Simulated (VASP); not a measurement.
# YTe (P-6m2) in VASP: single point with r2SCAN

Aim: the single point of YTe with r2SCAN.

Everything below comes from runs of VASP 6.6.1. Logs are shortened: lines on timing, memory, paths and dates and some standing lists are left out, and cuts for length are marked.

## (1) The cell of the first run

The structure is hexagonal, space group P-6m2 (No. 187). Conventional cell: a = 4.109 Å, b = 4.109 Å, c = 4.062 Å, α = 90.00°, β = 90.00°, γ = 120.00°. Within 4.2 Å of Y (site symmetry -6m2) lie 6 Te at 3.12 Å and 8 Y at 4.06 to 4.11 Å. Te (site symmetry -6m2) has 6 Y at 3.12 Å and 8 Te at 4.06 to 4.11 Å within 4.2 Å.

## (2) Single point, r2SCAN

The input, POSCAR:

```
YTe
1.0
    4.1090940000      0.0000000000      0.0000000000
   -2.0545470000      3.5585800000      0.0000000000
    0.0000000000      0.0000000000      4.0616660000
Y Te
1 1
Direct
    0.3333333333      0.6666666667      0.0000000000
    0.6666666667      0.3333333333      0.5000000000
```

The input, INCAR.step1:

```
PREC = Accurate
ENCUT = 550
ISMEAR = 1
SIGMA = 0.1
LREAL = F
LASPH = T
NELM = 120
NBANDS = 16
GGA = PE
ALGO = Normal
EDIFF = 1E-5
LWAVE = T
LCHARG = F
GGA_COMPAT = F
```

The input, INCAR.step2:

```
PREC = Accurate
ENCUT = 550
EDIFF = 1E-6
ISMEAR = 1
SIGMA = 0.1
LREAL = F
LASPH = T
NELM = 120
ALGO = Normal
ISIF = 2
LWAVE = F
LCHARG = F
METAGGA = R2SCAN
LMIXTAU = T
NBANDS = 16
ISTART = 1
GGA_COMPAT = F
```

The input, KPOINTS:

```
Automatic mesh
0
Gamma
  8 8 7
```

Potentials or basis: VASP PAW PBE potentials, release 64 (Y_sv, Te).

The run is started by

```
$ cat potpaw_PBE.64/Y_sv/POTCAR potpaw_PBE.64/Te/POTCAR > POTCAR
$ cp INCAR.step1 INCAR
$ mpirun -np 1 vasp_std > vasp.out
$ cp INCAR.step2 INCAR
$ mpirun -np 1 vasp_std > vasp.out
```

OUTCAR:

```text
PREC = Accurate
   ENCUT = 550
   EDIFF = 1E-6
   ISMEAR = 1
   LREAL = F
   LASPH = T
   NELM = 120
   ISIF = 2
   METAGGA = R2SCAN
   ISTART = 1

 ion  position               nearest neighbor table
   1  0.333  0.667  0.000-   2 3.12   2 3.12   2 3.12   2 3.12   2 3.12   2 3.12
   2  0.667  0.333  0.500-   1 3.12   1 3.12   1 3.12   1 3.12   1 3.12   1 3.12

  LATTYP: Found a hexagonal cell.
 ALAT       =     4.1090940000
 C/A-ratio  =     0.9884577963

  Lattice vectors:

 A1 = (   4.1090940000,   0.0000000000,   0.0000000000)
 A2 = (  -2.0545470000,   3.5585800000,   0.0000000000)
 A3 = (   0.0000000000,   0.0000000000,   4.0616660000)

Analysis of symmetry for initial positions (statically):
=====================================================================
 Subroutine PRICEL returns:
 Original cell was already a primitive cell.

 Routine SETGRP: Setting up the symmetry group for a
 hexagonal supercell.

 Subroutine GETGRP returns: Found 12 space group operations
 (whereof 12 operations were pure point group operations)
 out of a pool of 24 trial point group operations.

The static configuration has the point symmetry D_3h.

Analysis of symmetry for dynamics (positions and initial velocities):
=====================================================================
 Subroutine PRICEL returns:
 Original cell was already a primitive cell.

 Routine SETGRP: Setting up the symmetry group for a
 hexagonal supercell.

 Subroutine GETGRP returns: Found 12 space group operations
 (whereof 12 operations were pure point group operations)
 out of a pool of 24 trial point group operations.

The dynamic configuration has the point symmetry D_3h.

 Subroutine INISYM returns: Found 12 space group operations
 (whereof 12 operations are pure point group operations),
 and found     1 'primitive' translations

----------------------------------------------------------------------------------------

                                     Primitive cell

  volume of cell :      59.3919

  direct lattice vectors                    reciprocal lattice vectors
     4.109094000  0.000000000  0.000000000     0.243362649  0.140505483  0.000000000
    -2.054547000  3.558580000  0.000000000     0.000000000  0.281010965  0.000000000
     0.000000000  0.000000000  4.061666000     0.000000000  0.000000000  0.246204390

  length of vectors
     4.109094000  4.109094181  4.061666000     0.281010977  0.281010965  0.246204390

  position of ions in fractional coordinates (direct lattice)
     0.333333333  0.666666667  0.000000000
     0.666666667  0.333333333  0.500000000

  ion indices of the primitive-cell ions
   primitive index   ion index
                 1           1
                 2           2

----------------------------------------------------------------------------------------

 KPOINTS: Automatic mesh

Automatic generation of k-mesh.
 Grid dimensions read from file:
 generate k-points for:    8    8    7

 Generating k-lattice:

  Cartesian coordinates                     Fractional coordinates (reciprocal lattice)
     0.030420331  0.017563185  0.000000000     0.125000000  0.000000000  0.000000000
     0.000000000  0.035126371  0.000000000     0.000000000  0.125000000  0.000000000
     0.000000000  0.000000000  0.035172056     0.000000000  0.000000000  0.142857143

  Length of vectors
     0.035126372  0.035126371  0.035172056

  Shift w.r.t. Gamma in fractional coordinates (k-lattice)
     0.000000000  0.000000000  0.000000000

 Subroutine IBZKPT returns following result:
 ===========================================

 Found     40 irreducible k-points:

 Following reciprocal coordinates:
            Coordinates               Weight
  0.000000  0.000000  0.000000      1.000000
  0.125000 -0.000000  0.000000      6.000000
  0.250000 -0.000000  0.000000      6.000000
  0.375000 -0.000000  0.000000      6.000000
  0.500000 -0.000000  0.000000      3.000000
  0.125000  0.125000  0.000000      6.000000
[... 16 lines left out ...]
  0.250000 -0.000000  0.285714     12.000000
  0.375000 -0.000000  0.285714     12.000000
 [... further k-points ...]
   k-points           NKPTS =     40   k-points in BZ     NKDIM =     40   number of bands    NBANDS=     16
   number of dos      NEDOS =    301   number of ions     NIONS =      2
   total plane-waves  NPLWV =  32768
   dimension x,y,z NGX =    32 NGY =   32 NGZ =   32
   dimension x,y,z NGXF=    64 NGYF=   64 NGZF=   64
   ions per type =               1   1
   NGX,Y,Z   is equivalent  to a cutoff of  12.95, 12.95, 13.10 a.u.
   NGXF,Y,Z  is equivalent  to a cutoff of  25.89, 25.89, 26.20 a.u.
 SYSTEM =  unknown system
   PREC   = accura    normal or accurate (medium, high low for compatibility)
   ISTART =      1    job   : 0-new  1-cont  2-samecut
   ICHARG =      0    charge: 1-file 2-atom 10-const
   ISPIN  =      1    spin polarized calculation?
   LNONCOLLINEAR =      F non collinear calculations
   LSORBIT =      F    spin-orbit coupling
   LASPH  =      T    aspherical Exc in radial PAW
   ENCUT  =  550.0 eV  40.42 Ry    6.36 a.u.   7.86  7.86  7.77*2*pi/ulx,y,z
   NELM   =    120;   NELMIN=  2; NELMDL=  0     # of ELM steps
   EDIFF  = 0.1E-05   stopping-criterion for ELM
   LREAL  =      F    real-space projection
   EDIFFG = 0.1E-04   stopping-criterion for IOM
   NSW    =      0    number of steps for IOM
   IBRION =     -1    ionic relax: 0-MD 1-quasi-New 2-CG
   NFREE  =      0    steps in history (QN), initial steepest desc. (CG)
   ISIF   =      2    stress and relaxation
   ISYM   =      2    0-nonsym 1-usesym 2-fastsym
   POTIM  = 0.5000    time-step for ionic-motion
   TEBEG  =    0.0;   TEEND  =   0.0 temperature during run
   PSTRESS=    0.0 pullay stress
   NELECT =      17.0000    total number of electrons
   NUPDOWN=      -1.0000    fix difference up-down
   EMIN   =  10.00;   EMAX   =-10.00  energy-range for DOS
   EFERMI =   0.00;   METHOD = LEGACY
   ISMEAR =     1;   SIGMA  =   0.10  broadening in eV -4-tet -1-fermi 0-gaus
   EFERMI_NEDOS =   21; number of points for ismear=-14 and -15
   IALGO  =     38    algorithm
   IMIX   =      4    mixing-type and parameters
     AMIX     =   0.40;   BMIX     =  1.00
     AMIX_MAG =   1.60;   BMIX_MAG =  1.00
  volume/ion in A,a.u.               =      29.70       200.40
  Fermi-wavevector in a.u.,A,eV,Ry     =   1.078902  2.038830 15.837593  1.164030
  Thomas-Fermi vector in A             =   2.214853
   LORBIT       =      0    0 simple, 1 ext, 2 COOP (PROOUT), +10 PAW based schemes
   METAGGA = R2SCAN    functional components
   LHFCALC =     F    Hartree Fock is set to
   AEXX    =    0.0000 exact exchange contribution
   IVDW    =     0    specifies the selected vdW correction
   LEPSILON=     F    determine dielectric tensor
   LRPA    =     F    only Hartree local field effects (RPA)
 non-spin polarized calculation
 Methfessel and Paxton  Order N= 1 SIGMA  =   0.10
  energy-cutoff  :      550.00
  volume of cell :       59.39
 maximum number of plane-waves:      1759
 NGX is ok and might be reduce to    32
   NGX = 15   NGY = 15   NGZ = 15

 number of electron      17.0000001 magnetization

 Free energy of the ion-electron system (eV)
  ---------------------------------------------------
  ext. energy  EPLUGINS =         0.00000000
  ---------------------------------------------------
  free energy    TOTEN  =       -48.67258498 eV

  energy without entropy =      -48.66973928  energy(sigma->0) =      -48.67163641

 E-fermi :   6.0256     XC(G=0): -10.2031

 val. band max:        6.0246907481   @ k =   0.3750   0.1250   0.1429
 cond. band min:       6.0351207905   @ k =   0.0000   0.0000   0.1429
 fundamental gap:      0.0104300423
 Fermi energy:         6.0256401831

 k-point     1 :       0.0000    0.0000    0.0000
  band No.  band energies     occupation
      1     -38.8833      2.00000
      2     -18.1826      2.00000
      3     -18.1826      2.00000
      4     -18.1824      2.00000
      5      -7.0439      2.00000
      6       3.6238      2.00000
[... 8 lines left out ...]
     15      12.3884      0.00000
     16      13.1170      0.00000

 k-point     2 :       0.1250   -0.0000    0.0000
  band No.  band energies     occupation
      1     -38.8821      2.00000
      2     -18.2049      2.00000
      3     -18.1874      2.00000
      4     -18.1789      2.00000
      5      -6.9181      2.00000
      6       2.9424      2.00000
[... 8 lines left out ...]
     15      12.2996      0.00000
     16      13.6571      0.00000

 k-point     3 :       0.2500   -0.0000    0.0000
  band No.  band energies     occupation
      1     -38.8791      2.00000
      2     -18.2581      2.00000
      3     -18.1992      2.00000
      4     -18.1704      2.00000
      5      -6.5905      2.00000
      6       1.7369      2.00000
[... 8 lines left out ...]
     15      12.8337      0.00000
     16      14.1388      0.00000

 k-point     4 :       0.3750   -0.0000    0.0000
  band No.  band energies     occupation
      1     -38.8760      2.00000
      2     -18.3104      2.00000
      3     -18.2109      2.00000
      4     -18.1620      2.00000
      5      -6.2181      2.00000
      6       0.7569      2.00000
[... 8 lines left out ...]
     15      12.6032      0.00000
     16      14.5951      0.00000

 k-point     5 :       0.5000   -0.0000    0.0000
  band No.  band energies     occupation
      1     -38.8748      2.00000
      2     -18.3317      2.00000
      3     -18.2157      2.00000
      4     -18.1585      2.00000
      5      -6.0455      2.00000
      6       0.3749      2.00000
[... 8 lines left out ...]
     15      11.8056      0.00000
     16      14.8756      0.00000

 k-point     6 :       0.1250    0.1250    0.0000
  band No.  band energies     occupation
      1     -38.8799      2.00000
      2     -18.2402      2.00000
      3     -18.1981      2.00000
      4     -18.1729      2.00000
      5      -6.6907      2.00000
      6       2.1173      2.00000
[... 8 lines left out ...]
     15      12.5096      0.00000
     16      14.2085      0.00000

 k-point     7 :       0.2500    0.1250    0.0000
  band No.  band energies     occupation
      1     -38.8769      2.00000
      2     -18.2876      2.00000
      3     -18.2151      2.00000
      4     -18.1645      2.00000
      5      -6.3353      2.00000
      6       1.1897      2.00000
[... 8 lines left out ...]
     15      13.2340      0.00000
     16      14.0557      0.00000

 k-point     8 :       0.3750    0.1250    0.0000
  band No.  band energies     occupation
      1     -38.8748      2.00000
      2     -18.3204      2.00000
      3     -18.2273      2.00000
      4     -18.1585      2.00000
      5      -6.0516      2.00000
      6       0.5859      2.00000
[... 8 lines left out ...]
     15      12.4787      0.00000
     16      14.5519      0.00000

 k-point     9 :       0.2500    0.2500    0.0000
  band No.  band energies     occupation
      1     -38.8748      2.00000
      2     -18.3050      2.00000
      3     -18.2430      2.00000
      4     -18.1585      2.00000
      5      -6.0576      2.00000
      6       0.8879      2.00000
[... 8 lines left out ...]
     15      13.7814      0.00000
     16      14.1549      0.00000
[... 172 lines left out ...]
 k-point    19 :       0.2500    0.2500    0.1429
  band No.  band energies     occupation
      1     -38.8739      2.00000
      2     -18.2999      2.00000
      3     -18.2396      2.00000
      4     -18.1794      2.00000
      5      -6.0147      2.00000
      6       1.0399      2.00000
[... 8 lines left out ...]
     15      12.3377      0.00000
     16      14.2760      0.00000

 k-point    20 :       0.3750    0.2500    0.1429
  band No.  band energies     occupation
      1     -38.8730      2.00000
      2     -18.3022      2.00000
      3     -18.2554      2.00000
      4     -18.1765      2.00000
      5      -5.9061      2.00000
      6       1.0004      2.00000
[... 8 lines left out ...]
     15      12.8047      0.00000
     16      13.8999      0.00000

 k-point    21 :       0.0000    0.0000    0.2857
  band No.  band energies     occupation
      1     -38.8801      2.00000
      2     -18.2663      2.00000
      3     -18.1756      2.00000
      4     -18.1756      2.00000
      5      -6.5386      2.00000
      6       0.9623      2.00000
[... 8 lines left out ...]
     15      13.9401      0.00000
     16      14.0457      0.00000

 k-point    22 :       0.1250   -0.0000    0.2857
  band No.  band energies     occupation
      1     -38.8789      2.00000
      2     -18.2608      2.00000
      3     -18.1958      2.00000
      4     -18.1801      2.00000
      5      -6.4566      2.00000
      6       1.0739      2.00000
[... 8 lines left out ...]
     15      12.8121      0.00000
     16      14.0258      0.00000

 k-point    23 :       0.2500   -0.0000    0.2857
  band No.  band energies     occupation
      1     -38.8759      2.00000
      2     -18.2521      2.00000
      3     -18.2394      2.00000
      4     -18.1909      2.00000
      5      -6.2466      2.00000
      6       1.3048      2.00000
[... 8 lines left out ...]
     15      12.4031      0.00000
     16      14.0849      0.00000

 k-point    24 :       0.3750   -0.0000    0.2857
  band No.  band energies     occupation
      1     -38.8730      2.00000
      2     -18.2938      2.00000
      3     -18.2317      2.00000
      4     -18.2017      2.00000
      5      -6.0149      2.00000
      6       1.1030      2.00000
[... 8 lines left out ...]
     15      12.6810      0.00000
     16      14.1730      0.00000

 [... further k-points ...]

------------------------ aborting loop because EDIFF is reached ----------------------------------------

  FORCE on cell =-STRESS in cart. coord.  units (eV):
  Direction    XX          YY          ZZ          XY          YZ          ZX
  --------------------------------------------------------------------------------------
  -------------------------------------------------------------------------------------
  Total        0.0408765      0.0408765     -0.2250726      0.0000000      0.0000000      0.0000000
  in kB        1.1026995      1.1026996     -6.0716438      0.0000000      0.0000000      0.0000000
  external PRESSURE =      -1.2887483 kB  Pullay stress =       0.0000000 kB

 VOLUME and BASIS-vectors are now :
 -----------------------------------------------------------------------------
  energy-cutoff  :      550.00
  volume of cell :       59.39
      direct lattice vectors                 reciprocal lattice vectors
     4.109094000  0.000000000  0.000000000     0.243362649  0.140505483  0.000000000
    -2.054547000  3.558580000  0.000000000     0.000000000  0.281010965  0.000000000
     0.000000000  0.000000000  4.061666000     0.000000000  0.000000000  0.246204390

 POSITION                                       TOTAL-FORCE (eV/Angst)
 -----------------------------------------------------------------------------------
     -0.00000      2.37239      0.00000        -0.000000      0.000000      0.000000
      2.05455      1.18619      2.03083         0.000000      0.000000      0.000000
 -----------------------------------------------------------------------------------
    total drift:                                0.000000      0.000001     -0.000000

  FREE ENERGIE OF THE ION-ELECTRON SYSTEM (eV)
  ---------------------------------------------------
  free  energy   TOTEN  =       -48.6725849778 eV

  energy  without entropy=      -48.6697392771  energy(sigma->0) =      -48.67163641
```

Wall time 3.6 min (1 thread of Intel Xeon 8481C, shared host); peak memory 0.23 GiB.

Results:

| Property | Result |
| --- | --- |
| Free energy | -48.6726 eV |
| Pressure | -0.1 GPa |
| Band gap on the k mesh | zero (an odd number of electrons rules out a gap without spin polarisation) |

Levels at points of the mesh, in eV from the Fermi level:
| k point | band 6 | band 7 | band 8 | band 9 | band 10 | band 11 | band 12 | band 13 |
| --- | --- | --- | --- | --- | --- | --- | --- | --- |
| (0.00, 0.00, 0.00) | -2.40 | -2.40 | -2.29 | -1.03 | 2.02 | 2.62 | 2.62 | 3.17 |
| (0.50, 0.00, 0.00) | -5.65 | -2.90 | -2.43 | -0.69 | 2.15 | 3.34 | 3.45 | 3.59 |

Caveat: the PAW data sets were made with another functional, which shifts forces and pressure a little; spin-orbit coupling is left out, which moves the levels of the heavy elements; an odd number of electrons without spin polarisation forces a metal; a magnetic or distorted state may lie lower.
